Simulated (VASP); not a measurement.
# NbTe2 (P-3m1) in VASP: single point with r2SCAN

Aim: the single point of NbTe2 with r2SCAN.

Everything below comes from runs of VASP 6.6.1. Logs are shortened: lines on timing, memory, paths and dates and some standing lists are left out, and cuts for length are marked.

### 1 The cell of the first run

Symmetry: P-3m1, No. 164, trigonal system. The conventional cell has a = 3.714 Å, b = 3.714 Å, c = 7.142 Å, α = 90.00°, β = 90.00°, γ = 120.00°. Nb (site symmetry -3m) has 6 Te at 2.81 Å and 6 Nb at 3.71 Å within 3.8 Å. Te (site symmetry 3m) has 3 Nb at 2.81 Å and 6 Te at 3.71 Å within 3.8 Å.

### 2 Single point, r2SCAN, collinear spin

POSCAR reads:

```
NbTe2
1.0
    3.7141252362      0.0000000000      0.0000000000
   -1.8570626181      3.2165268074      0.0000000000
    0.0000000000      0.0000000000      7.1422148441
Nb Te
1 2
Direct
    0.0000000000      0.0000000000      0.0000000000
    0.6666666667      0.3333333333      0.7463674286
    0.3333333333      0.6666666667      0.2536325714
```

INCAR.step1 reads:

```
SYSTEM = NbTe2
PREC = Accurate
ENCUT = 520
ISMEAR = 0
SIGMA = 0.1
LREAL = .False.
LASPH = .True.
NELM = 150
ISPIN = 2
MAGMOM = -0.45 0 0
LMAXMIX = 4
NBANDS = 24
GGA = PE
ALGO = Normal
EDIFF = 1E-4
LWAVE = .True.
LCHARG = .False.
```

INCAR.step2 reads:

```
SYSTEM = NbTe2
PREC = Accurate
ENCUT = 520
EDIFF = 1E-7
ISMEAR = 0
SIGMA = 0.1
LREAL = .False.
LASPH = .True.
NELM = 150
ALGO = Normal
ISIF = 2
LWAVE = .False.
LCHARG = .False.
ISPIN = 2
MAGMOM = -0.45 0 0
LORBIT = 11
LMAXMIX = 4
METAGGA = R2SCAN
LMIXTAU = .True.
NBANDS = 24
ISTART = 1
```

KPOINTS reads:

```
regular mesh
0
Gamma
  15 15 6
  0 0 0
```

Potentials or basis: VASP PAW PBE potentials, release 64 (Nb_sv, Te).

Started as:

```sh
> cat potpaw_PBE.64/Nb_sv/POTCAR potpaw_PBE.64/Te/POTCAR > POTCAR
> cp INCAR.step1 INCAR
> mpirun -np 1 vasp_std > vasp.out
> cp INCAR.step2 INCAR
> mpirun -np 1 vasp_std > vasp.out
```

OUTCAR:

```text
SYSTEM = NbTe2
   PREC = Accurate
   ENCUT = 520
   EDIFF = 1E-7
   ISMEAR = 0
   LREAL = .False.
   LASPH = .True.
   NELM = 150
   ISIF = 2
   ISPIN = 2
   LORBIT = 11
   METAGGA = R2SCAN
   ISTART = 1

 ion  position               nearest neighbor table
   1  0.000  0.000  0.000-   2 2.81   3 2.81   2 2.81   3 2.81   2 2.81   3 2.81
   2  0.667  0.333  0.746-   1 2.81   1 2.81   1 2.81
   3  0.333  0.667  0.254-   1 2.81   1 2.81   1 2.81

  LATTYP: Found a hexagonal cell.
 ALAT       =     3.7141252362
 C/A-ratio  =     1.9229870804

  Lattice vectors:

 A1 = (   3.7141252362,   0.0000000000,   0.0000000000)
 A2 = (  -1.8570626181,   3.2165268074,   0.0000000000)
 A3 = (   0.0000000000,   0.0000000000,   7.1422148441)

Analysis of symmetry for initial positions (statically):
=====================================================================
 Subroutine PRICEL returns:
 Original cell was already a primitive cell.

 Routine SETGRP: Setting up the symmetry group for a
 hexagonal supercell.

 Subroutine GETGRP returns: Found 12 space group operations
 (whereof 12 operations were pure point group operations)
 out of a pool of 24 trial point group operations.

The static configuration has the point symmetry D_3d.

Analysis of symmetry for dynamics (positions and initial velocities):
=====================================================================
 Subroutine PRICEL returns:
 Original cell was already a primitive cell.

 Routine SETGRP: Setting up the symmetry group for a
 hexagonal supercell.

 Subroutine GETGRP returns: Found 12 space group operations
 (whereof 12 operations were pure point group operations)
 out of a pool of 24 trial point group operations.

The dynamic configuration has the point symmetry D_3d.

Analysis of structural, dynamic, and magnetic symmetry:
=====================================================================
 Subroutine PRICEL returns:
 Original cell was already a primitive cell.

 Routine SETGRP: Setting up the symmetry group for a
 hexagonal supercell.

 Subroutine GETGRP returns: Found 12 space group operations
 (whereof 12 operations were pure point group operations)
 out of a pool of 24 trial point group operations.

The overall configuration has the point symmetry D_3d.

 Subroutine INISYM returns: Found 12 space group operations
 (whereof 12 operations are pure point group operations),
 and found     1 'primitive' translations

----------------------------------------------------------------------------------------

                                     Primitive cell

  volume of cell :      85.3251

  direct lattice vectors                    reciprocal lattice vectors
     3.714125236  0.000000000  0.000000000     0.269242402  0.155447173  0.000000000
    -1.857062618  3.216526807  0.000000000     0.000000000  0.310894347  0.000000000
     0.000000000  0.000000000  7.142214844     0.000000000  0.000000000  0.140012590

  length of vectors
     3.714125236  3.714125236  7.142214844     0.310894347  0.310894347  0.140012590

  position of ions in fractional coordinates (direct lattice)
     0.000000000  0.000000000  0.000000000
     0.666666667  0.333333333  0.746367429
     0.333333333  0.666666667  0.253632571

  ion indices of the primitive-cell ions
   primitive index   ion index
                 1           1
                 2           2
                 3           3

----------------------------------------------------------------------------------------

 KPOINTS: regular mesh

Automatic generation of k-mesh.
 Grid dimensions read from file:
 generate k-points for:   15   15    6

 Generating k-lattice:

  Cartesian coordinates                     Fractional coordinates (reciprocal lattice)
     0.017949493  0.010363145  0.000000000     0.066666667  0.000000000  0.000000000
     0.000000000  0.020726290  0.000000000     0.000000000  0.066666667  0.000000000
     0.000000000  0.000000000  0.023335432     0.000000000  0.000000000  0.166666667

  Length of vectors
     0.020726290  0.020726290  0.023335432

  Shift w.r.t. Gamma in fractional coordinates (k-lattice)
     0.000000000  0.000000000  0.000000000

 Subroutine IBZKPT returns following result:
 ===========================================

 Found    146 irreducible k-points:

 Following reciprocal coordinates:
            Coordinates               Weight
  0.000000  0.000000  0.000000      1.000000
  0.066667  0.000000  0.000000      6.000000
  0.133333  0.000000  0.000000      6.000000
  0.200000 -0.000000  0.000000      6.000000
  0.266667  0.000000  0.000000      6.000000
  0.333333 -0.000000  0.000000      6.000000
[... 16 lines left out ...]
  0.333333  0.200000  0.000000     12.000000
  0.400000  0.200000  0.000000      6.000000
 [... further k-points ...]
   k-points           NKPTS =    146   k-points in BZ     NKDIM =    146   number of bands    NBANDS=     24
   number of dos      NEDOS =    301   number of ions     NIONS =      3
   total plane-waves  NPLWV =  42336
   dimension x,y,z NGX =    28 NGY =   28 NGZ =   54
   dimension x,y,z NGXF=    56 NGYF=   56 NGZF=  108
   ions per type =               1   2
   NGX,Y,Z   is equivalent  to a cutoff of  12.53, 12.53, 12.57 a.u.
   NGXF,Y,Z  is equivalent  to a cutoff of  25.07, 25.07, 25.14 a.u.
 SYSTEM =  NbTe2
   PREC   = accura    normal or accurate (medium, high low for compatibility)
   ISTART =      1    job   : 0-new  1-cont  2-samecut
   ICHARG =      0    charge: 1-file 2-atom 10-const
   ISPIN  =      2    spin polarized calculation?
   LNONCOLLINEAR =      F non collinear calculations
   LSORBIT =      F    spin-orbit coupling
   LASPH  =      T    aspherical Exc in radial PAW
   ENCUT  =  520.0 eV  38.22 Ry    6.18 a.u.   6.91  6.91 13.28*2*pi/ulx,y,z
   NELM   =    150;   NELMIN=  2; NELMDL=  0     # of ELM steps
   EDIFF  = 0.1E-06   stopping-criterion for ELM
   LREAL  =      F    real-space projection
   EDIFFG = 0.1E-05   stopping-criterion for IOM
   NSW    =      0    number of steps for IOM
   IBRION =     -1    ionic relax: 0-MD 1-quasi-New 2-CG
   NFREE  =      0    steps in history (QN), initial steepest desc. (CG)
   ISIF   =      2    stress and relaxation
   ISYM   =      2    0-nonsym 1-usesym 2-fastsym
   POTIM  = 0.5000    time-step for ionic-motion
   TEBEG  =    0.0;   TEEND  =   0.0 temperature during run
   PSTRESS=    0.0 pullay stress
   NELECT =      25.0000    total number of electrons
   NUPDOWN=      -1.0000    fix difference up-down
   EMIN   =  10.00;   EMAX   =-10.00  energy-range for DOS
   EFERMI =   0.00;   METHOD = LEGACY
   ISMEAR =     0;   SIGMA  =   0.10  broadening in eV -4-tet -1-fermi 0-gaus
   EFERMI_NEDOS =   21; number of points for ismear=-14 and -15
   IALGO  =     38    algorithm
   IMIX   =      4    mixing-type and parameters
     AMIX     =   0.40;   BMIX     =  1.00
     AMIX_MAG =   1.60;   BMIX_MAG =  1.00
  volume/ion in A,a.u.               =      28.44       191.93
  Fermi-wavevector in a.u.,A,eV,Ry     =   1.087333  2.054762 16.086078  1.182293
  Thomas-Fermi vector in A             =   2.223490
   LORBIT       =     11    0 simple, 1 ext, 2 COOP (PROOUT), +10 PAW based schemes
   METAGGA = R2SCAN    functional components
   LHFCALC =     F    Hartree Fock is set to
   AEXX    =    0.0000 exact exchange contribution
   IVDW    =     0    specifies the selected vdW correction
   LEPSILON=     F    determine dielectric tensor
   LRPA    =     F    only Hartree local field effects (RPA)
 spin polarized calculation
 Gauss-broadening in eV      SIGMA  =   0.10
  energy-cutoff  :      520.00
  volume of cell :       85.33
 maximum number of plane-waves:      2319
   NGX = 13   NGY = 13   NGZ = 27

 number of electron      24.9999999 magnetization      -0.0016125

 Free energy of the ion-electron system (eV)
  ---------------------------------------------------
  ext. energy  EPLUGINS =         0.00000000
  ---------------------------------------------------
  free energy    TOTEN  =       -77.21068883 eV

  energy without entropy =      -77.20081689  energy(sigma->0) =      -77.20575286

 E-fermi :   7.0820     XC(G=0): -10.3257

 val. band max:        7.0767650712   @ k =   0.0667   0.0000   0.1667
 cond. band min:       7.0922700229   @ k =   0.4000   0.1333   0.3333
 fundamental gap:      0.0155049516
 Fermi energy:         7.0819686610

 spin component 1

 k-point     1 :       0.0000    0.0000    0.0000
  band No.  band energies     occupation
      1     -50.3018      1.00000
      2     -25.6403      1.00000
      3     -25.6403      1.00000
      4     -25.6092      1.00000
      5      -6.0273      1.00000
      6      -4.8105      1.00000
[... 16 lines left out ...]
     23      17.2956      0.00000
     24      18.4187      0.00000
[... 598 lines left out ...]
      2     -25.7529      1.00000
      3     -25.6978      1.00000
      4     -25.5755      1.00000
      5      -4.0871      1.00000
      6      -3.9715      1.00000
[... 16 lines left out ...]
     23      16.4716      0.00000
     24      17.3210      0.00000

 [... further k-points ...]

 spin component 2

 k-point     1 :       0.0000    0.0000    0.0000
  band No.  band energies     occupation
      1     -50.3030      1.00000
      2     -25.6416      1.00000
      3     -25.6416      1.00000
      4     -25.6107      1.00000
      5      -6.0272      1.00000
      6      -4.8104      1.00000
[... 16 lines left out ...]
     23      17.2951      0.00000
     24      18.4186      0.00000
[... 598 lines left out ...]
      2     -25.7541      1.00000
      3     -25.6991      1.00000
      4     -25.5769      1.00000
      5      -4.0870      1.00000
      6      -3.9713      1.00000
[... 16 lines left out ...]
     23      16.4712      0.00000
     24      17.3207      0.00000

 [... further k-points ...]

------------------------ aborting loop because EDIFF is reached ----------------------------------------

  FORCE on cell =-STRESS in cart. coord.  units (eV):
  Direction    XX          YY          ZZ          XY          YZ          ZX
  --------------------------------------------------------------------------------------
  -------------------------------------------------------------------------------------
  Total       -0.0294619     -0.0294619     -0.0187243      0.0000000      0.0000000      0.0000000
  in kB       -0.5532154     -0.5532154     -0.3515924      0.0000000      0.0000000      0.0000000
  external PRESSURE =      -0.4860077 kB  Pullay stress =       0.0000000 kB

 VOLUME and BASIS-vectors are now :
 -----------------------------------------------------------------------------
  energy-cutoff  :      520.00
  volume of cell :       85.33
      direct lattice vectors                 reciprocal lattice vectors
     3.714125236  0.000000000  0.000000000     0.269242402  0.155447173  0.000000000
    -1.857062618  3.216526807  0.000000000     0.000000000  0.310894347  0.000000000
     0.000000000  0.000000000  7.142214844     0.000000000  0.000000000  0.140012590

 POSITION                                       TOTAL-FORCE (eV/Angst)
 -----------------------------------------------------------------------------------
      0.00000      0.00000      0.00000         0.000000      0.000000      0.000000
      1.85706      1.07218      5.33072        -0.000000      0.000000     -0.000111
     -0.00000      2.14435      1.81150         0.000000     -0.000000      0.000111
 -----------------------------------------------------------------------------------
    total drift:                               -0.000000      0.000000      0.000000

  FREE ENERGIE OF THE ION-ELECTRON SYSTEM (eV)
  ---------------------------------------------------
  free  energy   TOTEN  =       -77.2106888274 eV

  energy  without entropy=      -77.2008168884  energy(sigma->0) =      -77.20575286

 total charge

# of ion       s       p       d       tot
------------------------------------------
    1        2.146   6.000   2.384  10.530
    2        1.389   2.026   0.051   3.467
    3        1.389   2.026   0.051   3.467
--------------------------------------------------
tot          4.924  10.052   2.487  17.463

 magnetization (x)

# of ion       s       p       d       tot
------------------------------------------
    1       -0.000  -0.000  -0.001  -0.001
    2        0.000   0.000  -0.000   0.000
    3        0.000   0.000  -0.000   0.000
--------------------------------------------------
tot         -0.000   0.000  -0.001  -0.001
```

Wall time 27 min (1 thread of Oxide Virtual Turin-like, shared host); peak memory 0.53 GiB.

What came out:

```
Free energy                                           : -77.2107 eV
Pressure                                              : 0.0 GPa
Net moment                                            : 0.00 μB per cell
Valence electrons inside the program's atomic spheres : Nb 10.53; Te 3.47
```

Caveat: the PAW data sets were made with another functional, which shifts forces and pressure a little; spin-orbit coupling is left out, which moves the levels of the heavy elements.
